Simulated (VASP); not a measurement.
# HfO2: convergence with the SCF solver and speed settings, part 3 of 4

How sensitive are energy, pressure and forces of HfO2 to the SCF solver and speed settings? The series runs use PBE. The start is a cell from a database of measured crystal structures.

VASP 6.6.1; PBE; plane waves and PAW (Hf_pv, O).

Still holding for the runs below: Spin-orbit coupling is off here; with elements this heavy it splits and shifts levels by tenths of an eV or more.

So far. Step 8 (SCF solver: AMIX = 0.8): Against the first of the series the energy stays within 0.01 meV an atom and the pressure within 0.01 GPa, after 18 cycles in 32 s. Step 9 (SCF solver: IMIX = 1, AMIX = 0.2): Against the first of the series the energy stays within 0.01 meV an atom and the pressure within 0.01 GPa, after 41 cycles in 63 s.

## Step 11: Speed settings: KPAR = 1, NCORE = 1

This step: PBE; plane waves and PAW (Hf_pv, O) (VASP 6.6.1).

KPAR splits the ranks over k-points and NCORE shares a band among ranks; these and NSIM or LPLANE change the time, not the physics, while LREAL, PREC, ALGO and ISYM can move both.

The input, INCAR:

```
SYSTEM = HfO2
PREC = Accurate
ENCUT = 520
EDIFF = 1E-06
NELM = 100
ISMEAR = -1
SIGMA = 0.05
LREAL = .FALSE.
ALGO = Normal
GGA = PE
NBANDS = 56
LASPH = .TRUE.
LORBIT = 11
LWAVE = .FALSE.
LCHARG = .FALSE.
KPAR = 1
NCORE = 1
ISIF = 2
```

The input, POSCAR:

```
HfO2
1.0
    5.1180000000      0.0000000000      0.0000000000
    0.0000000000      5.1857000000      0.0000000000
   -0.8586630598      0.0000000000      5.2138671406
Hf O
4 8
Direct
    0.2755000000      0.0397000000      0.2080000000
    0.7245000000      0.5397000000      0.2920000000
    0.7245000000      0.9603000000      0.7920000000
    0.2755000000      0.4603000000      0.7080000000
    0.4487000000      0.7581000000      0.4801000000
    0.5513000000      0.2581000000      0.0199000000
    0.5513000000      0.2419000000      0.5199000000
    0.4487000000      0.7419000000      0.9801000000
    0.0742000000      0.3316000000      0.3467000000
    0.9258000000      0.8316000000      0.1533000000
    0.9258000000      0.6684000000      0.6533000000
    0.0742000000      0.1684000000      0.8467000000
```

The input, KPOINTS:

```
Automatic mesh
0
Gamma
5 5 5
0 0 0
```

The projector-augmented-wave data sets are Hf_pv and O (PBE family, release 64).

Started as:

```console
$ mpirun -np 8 vasp_std
```

The log of the run:

```text
[banner, memory and clock lines left out]
running    8 mpi-ranks, on    1 nodes
 distrk:  each k-point on    8 cores,    1 groups
 distr:  one band on    1 cores,    8 groups

 POSCAR found type information on POSCAR HfO
 POSCAR found :  2 types and      12 ions
 [... a notice as in an earlier step ...]

 LDA part: xc-table for (Slater+PW92), standard interpolation
 POSCAR, INCAR and KPOINTS ok, starting setup
 FFT: planning ... GRIDC
 FFT: planning ... GRID_SOFT
 FFT: planning ... GRID
 WAVECAR not read
 entering main loop
       N       E                     dE             d eps       ncg     rms          rms(c)
DAV:   1     0.572090851605E+03    0.57209E+03   -0.50326E+04  4368   0.157E+03
DAV:   2    -0.108349377057E+03   -0.68044E+03   -0.65918E+03  5544   0.408E+02
[... 1 cycle as in an earlier step ...]
DAV:   4    -0.143800353082E+03   -0.47588E+00   -0.47503E+00  5504   0.107E+01
[... 3 cycles as in an earlier step ...]
DAV:   8    -0.122071057546E+03    0.39503E-02   -0.54390E-01  5016   0.417E+00    0.122E+01
[... 2 cycles as in an earlier step ...]
DAV:  11    -0.122028384494E+03   -0.30069E-04   -0.17412E-03  5280   0.239E-01    0.281E-01
DAV:  12    -0.122028596529E+03   -0.21203E-03   -0.49303E-04  5088   0.106E-01    0.186E-01
DAV:  13    -0.122028600739E+03   -0.42107E-05   -0.10370E-04  5328   0.443E-02    0.104E-01
DAV:  14    -0.122028605119E+03   -0.43798E-05   -0.17052E-05  5544   0.209E-02    0.472E-02
DAV:  15    -0.122028606933E+03   -0.18132E-05   -0.24123E-06  4224   0.726E-03    0.104E-02
DAV:  16    -0.122028606641E+03    0.29125E-06   -0.20309E-07  3096   0.231E-03
   1 F= -.12202861E+03 E0= -.12202861E+03  d E =-.114718E-10
```

It took 28 s on 8 MPI ranks of Intel Xeon 6975P-C (Granite Rapids), shared host; peak memory 1.3 GiB.

From OUTCAR (step 11):

```text
   NELECT =      88.0000    total number of electrons

 E-fermi :   4.2251

  Total        2.3327212      1.7095855      2.8490208      0.0000000      0.0000000      0.2306342
  in kB       27.0088310     19.7940102     32.9866770      0.0000000      0.0000000      2.6703407
  external PRESSURE =      26.5965061 kB  Pullay stress =       0.0000000 kB

  FREE ENERGIE OF THE ION-ELECTRON SYSTEM (eV)
  ---------------------------------------------------
  free  energy   TOTEN  =      -122.0286066413 eV

  energy  without entropy=     -122.0286066413  energy(sigma->0) =     -122.02860664

[... 18 parts as in an earlier step ...]

[... 1 further part left out ...]
```

Numbers from this step:

```yaml
scf_cycles: 16
fermi_energy: 4.225 eV
gap_on_the_k_mesh: 4.165 eV
```

The series starts at -10.1691 eV an atom and 2.66 GPa, after 16 cycles in 28 s.

## Step 12: Speed settings: KPAR = 1, NCORE = 2

INCAR: that of step 11 with these lines changed.

```diff
@@ -16,3 +16,3 @@
 KPAR = 1
-NCORE = 1
+NCORE = 2
 ISIF = 2
```

POSCAR is that of step 11.

KPOINTS is that of step 11.

Started as:

```console
$ mpirun -np 8 vasp_std
```

The log of the run:

```text
[banner, memory and clock lines left out]
running    8 mpi-ranks, on    1 nodes
[...]
LDA part: xc-table for (Slater+PW92), standard interpolation
 POSCAR, INCAR and KPOINTS ok, starting setup
[...]
entering main loop
       N       E                     dE             d eps       ncg     rms          rms(c)
DAV:   1     0.572090851606E+03    0.57209E+03   -0.50326E+04  4368   0.157E+03
[... 7 cycles as in an earlier step ...]
DAV:   9    -0.122029257230E+03    0.41800E-01   -0.18737E-01  4992   0.220E+00    0.422E+00
[... 3 cycles as in an earlier step ...]
DAV:  13    -0.122028600740E+03   -0.42107E-05   -0.10370E-04  5328   0.443E-02    0.104E-01
DAV:  14    -0.122028605119E+03   -0.43799E-05   -0.17052E-05  5544   0.209E-02    0.472E-02
DAV:  15    -0.122028606932E+03   -0.18131E-05   -0.24122E-06  4224   0.726E-03    0.104E-02
DAV:  16    -0.122028606641E+03    0.29110E-06   -0.20310E-07  3096   0.231E-03
   1 F= -.12202861E+03 E0= -.12202861E+03  d E =-.114718E-10
```

It took 28 s on 8 MPI ranks; peak memory 1.2 GiB.

From OUTCAR (step 12):

```text
  Total        2.3327212      1.7095856      2.8490208      0.0000000      0.0000000      0.2306342
  in kB       27.0088305     19.7940103     32.9866775      0.0000000      0.0000000      2.6703406
  external PRESSURE =      26.5965061 kB  Pullay stress =       0.0000000 kB

  FREE ENERGIE OF THE ION-ELECTRON SYSTEM (eV)
  ---------------------------------------------------
  free  energy   TOTEN  =      -122.0286066414 eV

  energy  without entropy=     -122.0286066414  energy(sigma->0) =     -122.02860664

[... 3 parts as in an earlier step ...]

[... 1 further part left out ...]
[key lines of the parts left out:]
E-fermi :   4.2251
```

Against the first of the series the energy stays within 0.01 meV an atom and the pressure within 0.01 GPa, after 16 cycles in 28 s.

## Step 13: Speed settings: KPAR = 1, NCORE = 8

INCAR: that of step 12 with these lines changed.

```diff
@@ -16,3 +16,3 @@
 KPAR = 1
-NCORE = 2
+NCORE = 8
 ISIF = 2
```

POSCAR is that of step 12.

KPOINTS is that of step 12.

Started as:

```console
$ mpirun -np 8 vasp_std
```

The log of the run:

```text
[banner, memory and clock lines left out]
running    8 mpi-ranks, on    1 nodes
[...]
[... a notice as in an earlier step ...]

 LDA part: xc-table for (Slater+PW92), standard interpolation
 POSCAR, INCAR and KPOINTS ok, starting setup
[...]
entering main loop
       N       E                     dE             d eps       ncg     rms          rms(c)
[... 11 cycles as in an earlier step ...]
DAV:  12    -0.122028596529E+03   -0.21204E-03   -0.49303E-04  5088   0.106E-01    0.186E-01
[... 3 cycles as in an earlier step ...]
DAV:  16    -0.122028606641E+03    0.29123E-06   -0.20310E-07  3096   0.231E-03
   1 F= -.12202861E+03 E0= -.12202861E+03  d E =-.114718E-10
```

Elapsed: 30 s, on 8 MPI ranks; peak memory 1.1 GiB.

Parts of OUTCAR (step 13):

```text
  Total        2.3327212      1.7095856      2.8490209      0.0000000      0.0000000      0.2306342
  in kB       27.0088307     19.7940103     32.9866783      0.0000000      0.0000000      2.6703409
  external PRESSURE =      26.5965064 kB  Pullay stress =       0.0000000 kB

[... 5 parts as in an earlier step ...]

[... 1 further part left out ...]
[key lines of the parts left out:]
E-fermi :   4.2251
```

Against the first of the series the energy stays within 0.01 meV an atom and the pressure within 0.01 GPa, after 16 cycles in 30 s.

## Step 14: Speed settings: KPAR = 2, NCORE = 1

INCAR: that of step 13 with these lines changed.

```diff
@@ -15,4 +15,4 @@
 LCHARG = .FALSE.
-KPAR = 1
-NCORE = 8
+KPAR = 2
+NCORE = 1
 ISIF = 2
```

POSCAR is that of step 13.

KPOINTS is that of step 13.

Started as:

```console
$ mpirun -np 8 vasp_std
```

The log of the run:

```text
[banner, memory and clock lines left out]
running    8 mpi-ranks, on    1 nodes
[...]
[... a notice as in an earlier step ...]

 LDA part: xc-table for (Slater+PW92), standard interpolation
 POSCAR, INCAR and KPOINTS ok, starting setup
[...]
entering main loop
       N       E                     dE             d eps       ncg     rms          rms(c)
[... 12 cycles as in an earlier step ...]
DAV:  13    -0.122028600740E+03   -0.42108E-05   -0.10370E-04  5328   0.443E-02    0.104E-01
[... 1 cycle as in an earlier step ...]
DAV:  15    -0.122028606933E+03   -0.18133E-05   -0.24123E-06  4224   0.726E-03    0.104E-02
DAV:  16    -0.122028606641E+03    0.29133E-06   -0.20309E-07  3096   0.231E-03
   1 F= -.12202861E+03 E0= -.12202861E+03  d E =-.114718E-10
```

Wall time 25 s (8 MPI ranks); peak memory 1.7 GiB; 3.1 min of CPU time.

From OUTCAR (step 14):

```text
  Total        2.3327212      1.7095855      2.8490208      0.0000000      0.0000000      0.2306342
  in kB       27.0088311     19.7940102     32.9866777      0.0000000      0.0000000      2.6703407
  external PRESSURE =      26.5965063 kB  Pullay stress =       0.0000000 kB

  FREE ENERGIE OF THE ION-ELECTRON SYSTEM (eV)
  ---------------------------------------------------
  free  energy   TOTEN  =      -122.0286066412 eV

  energy  without entropy=     -122.0286066412  energy(sigma->0) =     -122.02860664

[... 3 parts as in an earlier step ...]

[... 1 further part left out ...]
[key lines of the parts left out:]
E-fermi :   4.2251
```

Against the first of the series the energy stays within 0.01 meV an atom and the pressure within 0.01 GPa, after 16 cycles in 25 s.

## Step 15: Speed settings: KPAR = 2, NCORE = 4

INCAR: that of step 14 with these lines changed.

```diff
@@ -16,3 +16,3 @@
 KPAR = 2
-NCORE = 1
+NCORE = 4
 ISIF = 2
```

POSCAR is that of step 14.

KPOINTS is that of step 14.

Started as:

```console
$ mpirun -np 8 vasp_std
```

The log of the run:

```text
[banner, memory and clock lines left out]
running    8 mpi-ranks, on    1 nodes
[...]
LDA part: xc-table for (Slater+PW92), standard interpolation
 POSCAR, INCAR and KPOINTS ok, starting setup
[...]
entering main loop
       N       E                     dE             d eps       ncg     rms          rms(c)
DAV:   1     0.572090851604E+03    0.57209E+03   -0.50326E+04  4368   0.157E+03
[... 14 cycles as in an earlier step ...]
DAV:  16    -0.122028606641E+03    0.29127E-06   -0.20310E-07  3096   0.231E-03
   1 F= -.12202861E+03 E0= -.12202861E+03  d E =-.114718E-10
```

Wall time 24 s (8 MPI ranks); peak memory 1.4 GiB; 3.1 min of CPU time.

From OUTCAR (step 15):

```text
  Total        2.3327211      1.7095855      2.8490209      0.0000000      0.0000000      0.2306342
  in kB       27.0088303     19.7940097     32.9866781      0.0000000      0.0000000      2.6703404
  external PRESSURE =      26.5965060 kB  Pullay stress =       0.0000000 kB

[... 5 parts as in an earlier step ...]

[... 1 further part left out ...]
[key lines of the parts left out:]
E-fermi :   4.2251
```

Against the first of the series the energy stays within 0.01 meV an atom and the pressure within 0.01 GPa, after 16 cycles in 24 s.

## Step 16: Speed settings: KPAR = 8, NCORE = 1

INCAR: that of step 15 with these lines changed.

```diff
@@ -15,4 +15,4 @@
 LCHARG = .FALSE.
-KPAR = 2
-NCORE = 4
+KPAR = 8
+NCORE = 1
 ISIF = 2
```

POSCAR is that of step 15.

KPOINTS is that of step 15.

Started as:

```console
$ mpirun -np 8 vasp_std
```

The log of the run:

```text
[... set-up lines as in an earlier step ...]
 entering main loop
       N       E                     dE             d eps       ncg     rms          rms(c)
[... 16 cycles as in an earlier step ...]
   1 F= -.12202861E+03 E0= -.12202861E+03  d E =-.114718E-10
```

Run time: 29 s. Hardware: 8 MPI ranks; peak memory 3.2 GiB; 3.7 min of CPU time.

OUTCAR, selected parts (step 16):

```text
[... 6 parts as in an earlier step ...]

[... 1 further part left out ...]
[key lines of the parts left out:]
E-fermi :   4.2251
```

Against the first of the series the energy stays within 0.01 meV an atom and the pressure within 0.01 GPa, after 16 cycles in 29 s.

## Step 17: Speed settings: LREAL = Auto

INCAR: that of step 16 with these lines changed.

```diff
@@ -7,3 +7,3 @@
 SIGMA = 0.05
-LREAL = .FALSE.
+LREAL = Auto
 ALGO = Normal
@@ -16,3 +16,2 @@
 KPAR = 8
-NCORE = 1
 ISIF = 2
```

POSCAR is that of step 16.

KPOINTS is that of step 16.

Started as:

```console
$ mpirun -np 8 vasp_std
```

The log of the run:

```text
[... set-up lines as in an earlier step ...]
 entering main loop
       N       E                     dE             d eps       ncg     rms          rms(c)
DAV:   1     0.572087106097E+03    0.57209E+03   -0.50326E+04  4368   0.157E+03
DAV:   2    -0.108354021487E+03   -0.68044E+03   -0.65918E+03  5544   0.408E+02
DAV:   3    -0.143329001822E+03   -0.34975E+02   -0.34826E+02  5064   0.845E+01
DAV:   4    -0.143804886674E+03   -0.47588E+00   -0.47504E+00  5504   0.107E+01
[...]
DAV:  14    -0.122033000296E+03   -0.43784E-05   -0.17062E-05  5552   0.209E-02    0.472E-02
DAV:  15    -0.122033002108E+03   -0.18124E-05   -0.24069E-06  4224   0.725E-03    0.104E-02
DAV:  16    -0.122033001818E+03    0.29079E-06   -0.20286E-07  3096   0.230E-03
   1 F= -.12203300E+03 E0= -.12203300E+03  d E =-.114801E-10
```

Run time: 41 s. Hardware: 8 MPI ranks; peak memory 3 GiB.

OUTCAR, selected parts (step 17):

```text
  Total        2.3455338      1.7068033      2.8284246      0.0000000      0.0000000      0.2378089
  in kB       27.1571785     19.7617965     32.7482096      0.0000000      0.0000000      2.7534106
  external PRESSURE =      26.5557282 kB  Pullay stress =       0.0000000 kB

 POSITION                                       TOTAL-FORCE (eV/Angst)
 -----------------------------------------------------------------------------------
      1.23141      0.20587      1.08448         0.158508      0.018385      0.030327
      3.45726      2.79872      1.52245        -0.158508      0.018385     -0.030327
      3.02793      4.97983      4.12938        -0.158508     -0.018385     -0.030327
      0.80208      2.38698      3.69142         0.158508     -0.018385      0.030327
      1.88420      3.93128      2.50318        -0.111176     -0.032702     -0.080819
      2.80447      1.33843      0.10376         0.111176     -0.032702      0.080819
      2.37513      1.25442      2.71069         0.111176      0.032702      0.080819
      1.45487      3.84727      5.11011        -0.111176      0.032702     -0.080819
      0.08206      1.71958      1.80765        -0.401645      0.179356     -0.116710
      4.60661      4.31243      0.79929         0.401645      0.179356      0.116710
      4.17728      3.46612      3.40622         0.401645     -0.179356      0.116710
     -0.34727      0.87327      4.41458        -0.401645     -0.179356     -0.116710
 -----------------------------------------------------------------------------------
    total drift:                                0.000000     -0.000000      0.000000

  FREE ENERGIE OF THE ION-ELECTRON SYSTEM (eV)
  ---------------------------------------------------
  free  energy   TOTEN  =      -122.0330018176 eV

  energy  without entropy=     -122.0330018176  energy(sigma->0) =     -122.03300182

[... 2 parts as in an earlier step ...]

[... 1 further part left out ...]
[key lines of the parts left out:]
E-fermi :   4.2250
```

Against the first of the series the energy moves by -0.37 meV an atom while the pressure stays within 0.01 GPa, after 16 cycles in 41 s.

## Step 18: Speed settings: NSIM = 1

INCAR: that of step 17 with these lines changed.

```diff
@@ -7,3 +7,3 @@
 SIGMA = 0.05
-LREAL = Auto
+LREAL = .FALSE.
 ALGO = Normal
@@ -17 +17,2 @@
 ISIF = 2
+NSIM = 1
```

POSCAR is that of step 17.

KPOINTS is that of step 17.

Started as:

```console
$ mpirun -np 8 vasp_std
```

The log of the run:

```text
[... set-up lines as in an earlier step ...]
 entering main loop
       N       E                     dE             d eps       ncg     rms          rms(c)
DAV:   1     0.617362367097E+03    0.61736E+03   -0.49463E+04  4372   0.157E+03
DAV:   2    -0.933975673680E+02   -0.71076E+03   -0.67602E+03  5120   0.427E+02
DAV:   3    -0.142861990186E+03   -0.49464E+02   -0.49093E+02  5144   0.999E+01
DAV:   4    -0.143788217999E+03   -0.92623E+00   -0.92286E+00  5188   0.143E+01
[...]
DAV:  14    -0.122028604932E+03   -0.62843E-05   -0.20057E-05  5004   0.212E-02    0.630E-02
DAV:  15    -0.122028606605E+03   -0.16733E-05   -0.35674E-06  4136   0.886E-03    0.613E-03
DAV:  16    -0.122028606682E+03   -0.76943E-07   -0.32171E-07  2618   0.347E-03
   1 F= -.12202861E+03 E0= -.12202861E+03  d E =-.859473E-11
```

Run time: 24 s. Hardware: 8 MPI ranks; peak memory 3.1 GiB.

OUTCAR, selected parts (step 18):

```text
  Total        2.3337914      1.7106132      2.8500505      0.0000000      0.0000000      0.2305912
  in kB       27.0212223     19.8059081     32.9985994      0.0000000      0.0000000      2.6698426
  external PRESSURE =      26.6085766 kB  Pullay stress =       0.0000000 kB

 POSITION                                       TOTAL-FORCE (eV/Angst)
 -----------------------------------------------------------------------------------
      1.23141      0.20587      1.08448         0.159386      0.017567      0.030319
      3.45726      2.79872      1.52245        -0.159386      0.017567     -0.030319
      3.02793      4.97983      4.12938        -0.159386     -0.017567     -0.030319
      0.80208      2.38698      3.69142         0.159386     -0.017567      0.030319
      1.88420      3.93128      2.50318        -0.114098     -0.031586     -0.078734
      2.80447      1.33843      0.10376         0.114098     -0.031586      0.078734
      2.37513      1.25442      2.71069         0.114098      0.031586      0.078734
      1.45487      3.84727      5.11011        -0.114098      0.031586     -0.078734
      0.08206      1.71958      1.80765        -0.403990      0.180229     -0.117867
      4.60661      4.31243      0.79929         0.403990      0.180229      0.117867
      4.17728      3.46612      3.40622         0.403990     -0.180229      0.117867
     -0.34727      0.87327      4.41458        -0.403990     -0.180229     -0.117867
 -----------------------------------------------------------------------------------
    total drift:                                0.000000     -0.000000      0.000000

  FREE ENERGIE OF THE ION-ELECTRON SYSTEM (eV)
  ---------------------------------------------------
  free  energy   TOTEN  =      -122.0286066819 eV

  energy  without entropy=     -122.0286066819  energy(sigma->0) =     -122.02860668

[... 2 parts as in an earlier step ...]

[... 1 further part left out ...]
[key lines of the parts left out:]
E-fermi :   4.2401
```

Against the first of the series the energy stays within 0.01 meV an atom and the pressure within 0.01 GPa, after 16 cycles in 24 s.

(Part 3 of 4 ends here.)

[Lines on the potential files, build, host, timing and source positions are cut from VASP's logs without a mark.]

[Logs are printed without paths, hosts, clocks, repeated set-up lines and the standing remarks that a program may print on its own settings, such as how far it seeks lower states.]

[Hosts, paths, dates, database ids (printed as entryN), source tags and the programs' standing remarks are cut or masked in the printed files.]

[A measured line is paired with the nearest computed mode of its activity, which favours agreement.]

[In band tables of VASP the shares of atoms and orbitals are scaled to a sum of 1 inside the atoms' spheres.]
